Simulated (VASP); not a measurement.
All values below come from PW91 GGA, VASP's PBE PAW potentials (set 64) (plane waves; VASP). For the first row: Numerical set-up: 520 eV cut-off, 10×10×10 Γ-centred mesh, first-order Methfessel-Paxton smearing of 0.10 eV, potentials Ba_sv.

| system | energy (eV/atom) |
|---|---|
| Ba (bcc) | -1.9341 |
| Ba atom | -0.0466 |

Atoms are spin-polarised in a large box without symmetry, with the spin fixed by Hund's rule, and may not be in the lowest state of each functional; no zero-point energy is added.

The cohesive energy of Ba is the energy of the free atom minus that of the crystal per atom: -0.0466 − (-1.9341) = 1.887 eV/atom. Measured: 1.910 eV/atom at 0 K (as given by Daniel Mejia-Rodriguez et al., Physical Review B (2018), arXiv:1807.09216; static lattice: zero-point vibration energy added).

The compound is Ba in the bcc structure.
